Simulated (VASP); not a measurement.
# YRh (Pm-3m) in VASP: notebook, part 2 of 2

VASP 6.6.1.

## 3. Single point, PBEsol

This run uses another cell than the first one, of 18.04 Å³/atom, 1.029 times its volume.

INCAR

```
SYSTEM = YRh
ALGO = Normal
EDIFF = 1E-6
ENCUT = 520
GGA = PS
ISIF = 2
ISMEAR = -1
LASPH = .TRUE.
LCHARG = .FALSE.
LREAL = .FALSE.
LWAVE = .FALSE.
NBANDS = 20
NELM = 60
PREC = Accurate
SIGMA = 0.08
```

KPOINTS

```
k-points
0
G
  14 14 14
  0 0 0
```

POSCAR

```
YRh
1.0
    3.3046714700      0.0000000000      0.0000000000
    0.0000000000      3.3046714700      0.0000000000
    0.0000000000      0.0000000000      3.3046714700
Y Rh
1 1
Direct
    0.5000000000      0.5000000000      0.5000000000
    0.0000000000      0.0000000000      0.0000000000
```

Potentials or basis: VASP PAW PBE potentials, release 64 (Y_sv, Rh_pv).

Started as:

```sh
$ cat potpaw_PBE.64/Y_sv/POTCAR potpaw_PBE.64/Rh_pv/POTCAR > POTCAR
$ mpirun -np 1 vasp_std > vasp.out
```

OUTCAR:

```text
SYSTEM = YRh
   EDIFF = 1E-6
   ENCUT = 520
   GGA = PS
   ISIF = 2
   ISMEAR = -1
   LASPH = .TRUE.
   LREAL = .FALSE.
   NELM = 60
   PREC = Accurate

 ion  position               nearest neighbor table
   1  0.500  0.500  0.500-   2 2.86   2 2.86   2 2.86   2 2.86   2 2.86   2 2.86   2 2.86   2 2.86

   2  0.000  0.000  0.000-   1 2.86   1 2.86   1 2.86   1 2.86   1 2.86   1 2.86   1 2.86   1 2.86

  LATTYP: Found a simple cubic cell.
 ALAT       =     3.3046714700

  Lattice vectors:

 A1 = (   3.3046714700,   0.0000000000,   0.0000000000)
 A2 = (   0.0000000000,   3.3046714700,   0.0000000000)
 A3 = (   0.0000000000,   0.0000000000,   3.3046714700)

Analysis of symmetry for initial positions (statically):
=====================================================================
 Subroutine PRICEL returns:
 Original cell was already a primitive cell.

 Routine SETGRP: Setting up the symmetry group for a
 simple cubic supercell.

 Subroutine GETGRP returns: Found 48 space group operations
 (whereof 48 operations were pure point group operations)
 out of a pool of 48 trial point group operations.

The static configuration has the point symmetry O_h .

Analysis of symmetry for dynamics (positions and initial velocities):
=====================================================================
 Subroutine PRICEL returns:
 Original cell was already a primitive cell.

 Routine SETGRP: Setting up the symmetry group for a
 simple cubic supercell.

 Subroutine GETGRP returns: Found 48 space group operations
 (whereof 48 operations were pure point group operations)
 out of a pool of 48 trial point group operations.

The dynamic configuration has the point symmetry O_h .

 Subroutine INISYM returns: Found 48 space group operations
 (whereof 48 operations are pure point group operations),
 and found     1 'primitive' translations

[... 110 lines left out ...]
   EFERMI_NEDOS =   21; number of points for ismear=-14 and -15
   IALGO  =     38    algorithm
   IMIX   =      4    mixing-type and parameters
     AMIX     =   0.40;   BMIX     =  1.00
     AMIX_MAG =   1.60;   BMIX_MAG =  1.00
  volume/ion in A,a.u.               =      18.04       121.77
  Fermi-wavevector in a.u.,A,eV,Ry     =   1.467589  2.773340 29.304449  2.153816
  Thomas-Fermi vector in A             =   2.583188
   LORBIT       =      0    0 simple, 1 ext, 2 COOP (PROOUT), +10 PAW based schemes
   GGA     = PS    functional components
   LHFCALC =     F    Hartree Fock is set to
   AEXX    =    0.0000 exact exchange contribution
   IVDW    =     0    specifies the selected vdW correction
   LEPSILON=     F    determine dielectric tensor
   LRPA    =     F    only Hartree local field effects (RPA)
 non-spin polarized calculation
  energy-cutoff  :      520.00
  volume of cell :       36.09
 maximum number of plane-waves:       992
 NGX is ok and might be reduce to    28
   NGX = 13   NGY = 13   NGZ = 13

 number of electron      25.9999993 magnetization

 Free energy of the ion-electron system (eV)
  ---------------------------------------------------
  ext. energy  EPLUGINS =         0.00000000
  ---------------------------------------------------
  free energy    TOTEN  =       -16.50612426 eV

  energy without entropy =      -16.48437299  energy(sigma->0) =      -16.49524862

 E-fermi :   7.5322     XC(G=0): -12.3277

 val. band max:        7.5173347992   @ k =   0.5000   0.3571   0.2143
 cond. band min:       7.5679896260   @ k =   0.5000   0.2857   0.2143
 fundamental gap:      0.0506548267
 Fermi energy:         7.5321770883

 k-point     1 :       0.0000    0.0000    0.0000
  band No.  band energies     occupation
      1     -38.5530      2.00000
      2     -38.5530      2.00000
      3     -38.5530      2.00000
      4     -34.3538      2.00000
      5     -14.1445      2.00000
      6     -14.1445      2.00000
[... 541 lines left out ...]
     19      14.9063      0.00000
     20      19.0741      0.00000

 [... further k-points ...]

------------------------ aborting loop because EDIFF is reached ----------------------------------------

  FORCE on cell =-STRESS in cart. coord.  units (eV):
  Direction    XX          YY          ZZ          XY          YZ          ZX
  --------------------------------------------------------------------------------------
  -------------------------------------------------------------------------------------
  Total        2.2017553      2.2017553      2.2017553     -0.0000000      0.0000000     -0.0000000
  in kB       97.7450463     97.7450463     97.7450463     -0.0000000      0.0000000     -0.0000000
  external PRESSURE =      97.7450463 kB  Pullay stress =       0.0000000 kB

 VOLUME and BASIS-vectors are now :
 -----------------------------------------------------------------------------
  energy-cutoff  :      520.00
  volume of cell :       36.09
      direct lattice vectors                 reciprocal lattice vectors
     3.304671470  0.000000000  0.000000000     0.302601941  0.000000000  0.000000000
     0.000000000  3.304671470  0.000000000     0.000000000  0.302601941  0.000000000
     0.000000000  0.000000000  3.304671470     0.000000000  0.000000000  0.302601941

 POSITION                                       TOTAL-FORCE (eV/Angst)
 -----------------------------------------------------------------------------------
      1.65234      1.65234      1.65234         0.000000      0.000000      0.000000
      0.00000      0.00000      0.00000         0.000000      0.000000      0.000000
 -----------------------------------------------------------------------------------
    total drift:                               -0.000000      0.000000      0.000000

  FREE ENERGIE OF THE ION-ELECTRON SYSTEM (eV)
  ---------------------------------------------------
  free  energy   TOTEN  =       -16.5061242593 eV

  energy  without entropy=      -16.4843729856  energy(sigma->0) =      -16.49524862
```

stdout:

```text
POSCAR found type information on POSCAR Y Rh
 POSCAR found :  2 types and       2 ions
 scaLAPACK will be used
 -----------------------------------------------------------------------------
|                                                                             |
|                                                                             |
|     You enforced a specific xc type in the INCAR file but a different       |
|     I HOPE YOU KNOW WHAT YOU ARE DOING!                                     |
|                                                                             |
 -----------------------------------------------------------------------------

 LDA part: xc-table for (Slater+PW92), standard interpolation
 POSCAR, INCAR and KPOINTS ok, starting setup
 FFT: planning ... GRIDC
 FFT: planning ... GRID_SOFT
 FFT: planning ... GRID
 WAVECAR not read
 entering main loop
```

Run time: 80 s. Hardware: 1 thread of Intel Xeon Platinum 8259CL at 2.50GHz (Skylake/Cascade Lake), shared host; peak memory 0.24 GiB.

What came out:

```yaml
Free_energy: -16.5061 eV
Pressure: 9.8 GPa
Band_gap_on_the_k_mesh: zero (band 13 reaches 7.80 eV, above the bottom of band 14 at 6.83 eV)
```

Caveat: the PAW data sets were made with another functional, which shifts forces and pressure a little.

## 4. Single point, PBEsol

This run uses another cell than the first one, of 18.39 Å³/atom, 1.049 times its volume.

INCAR

```
PREC     = Accurate       # precision mode
ENCUT    = 520            # plane-wave cutoff, eV
EDIFF    = 1E-7           # SCF threshold, eV
ISMEAR   = -1             # smearing method
SIGMA    = 0.08           # smearing width, eV
LREAL    = False          # projectors in reciprocal space
LASPH    = True           # aspherical terms in the spheres
NELM     = 100            # most SCF steps
ALGO     = Normal         # electronic algorithm
ISIF     = 2              # what is computed and relaxed
LWAVE    = False          # write WAVECAR
LCHARG   = False          # write CHGCAR
GGA      = PS             # functional
NBANDS   = 20             # bands
```

KPOINTS

```
regular mesh
0
Gamma
  14 14 14
```

POSCAR

```
YRh
1.0
    3.3255809975      0.0000000000      0.0000000000
    0.0000000000      3.3255809975      0.0000000000
    0.0000000000      0.0000000000      3.3255809975
Y Rh
1 1
Direct
    0.5000000000      0.5000000000      0.5000000000
    0.0000000000      0.0000000000      0.0000000000
```

Started as:

```sh
$ cat potpaw_PBE.64/Y_sv/POTCAR potpaw_PBE.64/Rh_pv/POTCAR > POTCAR
$ mpirun -np 1 vasp_std > vasp.out
```

Run time: 91 s. Hardware: 1 thread of Intel Xeon Platinum 8259CL at 2.50GHz (Skylake/Cascade Lake), shared host; peak memory 0.24 GiB.

The run converged. Its results:

* Free energy: -16.5420 eV
* Pressure: 6.8 GPa
* Band gap on the k mesh: zero (band 13 reaches 7.59 eV, above the bottom of band 14 at 6.64 eV)

Levels at points of the mesh, in eV from the Fermi level:
```csv
k point,band 10,band 11,band 12,band 13,band 14,band 15,band 16,band 17
"(0.00, 0.00, 0.00)",-4.35,-1.84,-1.84,-1.84,2.32,2.32,6.35,6.35
"(0.50, 0.00, 0.00)",-2.59,-1.96,-1.96,-1.46,0.21,0.57,2.37,2.37
"(0.50, 0.50, 0.00)",-2.92,-2.92,-0.73,0.26,2.04,2.04,3.07,5.79
"(0.50, 0.50, 0.50)",-2.56,-1.21,-1.21,-1.21,-0.68,-0.68,5.34,7.36
```

Caveat: the PAW data sets were made with another functional, which shifts forces and pressure a little.

## 5. Single point, PBEsol

This run uses another cell than the first one, of 18.78 Å³/atom, 1.071 times its volume.

INCAR

```
ALGO = Normal
EDIFF = 1E-7
ENCUT = 520
GGA = PS
ISIF = 2
ISMEAR = -1
LASPH = T
LCHARG = F
LREAL = F
LWAVE = F
NBANDS = 20
NELM = 100
PREC = Accurate
SIGMA = 0.08
```

KPOINTS

```
k-points
0
Gamma
  14 14 14
```

POSCAR

```
YRh
1.0
    3.3487518150      0.0000000000      0.0000000000
    0.0000000000      3.3487518150      0.0000000000
    0.0000000000      0.0000000000      3.3487518150
Y Rh
1 1
Direct
    0.5000000000      0.5000000000      0.5000000000
    0.0000000000      0.0000000000      0.0000000000
```

Started as:

```sh
$ cat potpaw_PBE.64/Y_sv/POTCAR potpaw_PBE.64/Rh_pv/POTCAR > POTCAR
$ mpirun -np 1 vasp_std > vasp.out
```

Run time: 81 s. Hardware: 1 thread of Intel Xeon Platinum 8259CL at 2.50GHz (Skylake/Cascade Lake), shared host; peak memory 0.25 GiB.

It converged, with:

| Item | Value |
| --- | --- |
| Free energy | -16.5679 eV |
| Pressure | 3.8 GPa |
| Band gap on the k mesh | zero (band 13 reaches 7.36 eV, above the bottom of band 14 at 6.44 eV) |

Levels at points of the mesh, in eV from the Fermi level:
| k point | band 10 | band 11 | band 12 | band 13 | band 14 | band 15 | band 16 | band 17 |
| --- | --- | --- | --- | --- | --- | --- | --- | --- |
| (0.00, 0.00, 0.00) | -4.21 | -1.78 | -1.78 | -1.78 | 2.30 | 2.30 | 6.24 | 6.24 |
| (0.50, 0.00, 0.00) | -2.56 | -1.91 | -1.91 | -1.41 | 0.28 | 0.53 | 2.37 | 2.37 |
| (0.50, 0.50, 0.00) | -2.82 | -2.82 | -0.71 | 0.26 | 1.98 | 1.98 | 3.03 | 5.69 |
| (0.50, 0.50, 0.50) | -2.51 | -1.14 | -1.14 | -1.14 | -0.66 | -0.66 | 5.23 | 7.23 |

Caveat: the PAW data sets were made with another functional, which shifts forces and pressure a little.

## 6. Single point, PBEsol

This run uses another cell than the first one, of 19.06 Å³/atom, 1.087 times its volume.

INCAR

```
SYSTEM = YRh
PREC = Accurate
ENCUT = 520
EDIFF = 1E-6
ISMEAR = -1
SIGMA = 0.08
LREAL = .False.
LASPH = .True.
NELM = 60
ALGO = Normal
ISIF = 2
LWAVE = .False.
LCHARG = .False.
GGA = PS
NBANDS = 20
```

KPOINTS

```
Automatic mesh
0
Gamma
  14 14 14
  0 0 0
```

POSCAR

```
YRh
1.0
    3.3654074000      0.0000000000      0.0000000000
    0.0000000000      3.3654074000      0.0000000000
    0.0000000000      0.0000000000      3.3654074000
Y Rh
1 1
Direct
    0.5000000000      0.5000000000      0.5000000000
    0.0000000000      0.0000000000      0.0000000000
```

Potentials or basis: VASP PAW PBE potentials, release 64 (Y_sv, Rh_pv).

Started as:

```sh
$ cat potpaw_PBE.64/Y_sv/POTCAR potpaw_PBE.64/Rh_pv/POTCAR > POTCAR
$ mpirun -np 1 vasp_std > vasp.out
```

Wall time 74 s (1 thread of Intel Xeon Platinum 8259CL at 2.50GHz (Skylake/Cascade Lake), shared host); peak memory 0.25 GiB.

It converged, with:

| Quantity | Value |
| --- | --- |
| Free energy | -16.5781 eV |
| Pressure | 1.8 GPa |
| Band gap on the k mesh | zero (band 13 reaches 7.20 eV, above the bottom of band 14 at 6.29 eV) |

Levels at points of the mesh, in eV from the Fermi level:
```tsv
k point	band 9	band 10	band 11	band 12	band 13	band 14	band 15	band 16	band 17	band 18
(0.00, 0.00, 0.00)	-4.11	-4.11	-1.73	-1.73	-1.73	2.29	2.29	6.16	6.16	6.16
(0.50, 0.00, 0.00)	-3.05	-2.54	-1.87	-1.87	-1.38	0.32	0.51	2.37	2.37	5.23
(0.50, 0.50, 0.00)	-3.93	-2.76	-2.76	-0.69	0.26	1.93	1.93	3.00	5.61	5.61
(0.50, 0.50, 0.50)	-2.48	-2.48	-1.10	-1.10	-1.10	-0.64	-0.64	5.15	7.14	7.14
```

Caveat: the PAW data sets were made with another functional, which shifts forces and pressure a little.

## 7. Summary

| cell | gap on the mesh (eV) | pressure (GPa) |
| --- | --- | --- |
| a = 3.273 Å, 2 atoms | none | 14.8 |
| a = 3.305 Å, 2 atoms | none | 9.8 |
| a = 3.326 Å, 2 atoms | none | 6.8 |
| a = 3.349 Å, 2 atoms | none | 3.8 |
| a = 3.365 Å, 2 atoms | none | 1.8 |

Alike in all rows: task single point; level PBEsol; potentials or basis VASP PAW PBE potentials, release 64 (Y_sv, Rh_pv); no spin polarisation; k mesh 14 × 14 × 14; cutoff (eV) 520; smearing fermi-dirac 0.08 eV.

Caveats: the PAW data sets were made with another functional, which shifts forces and pressure a little.

Total energies depend on the potentials used, so only differences within one code and one set of settings carry meaning.
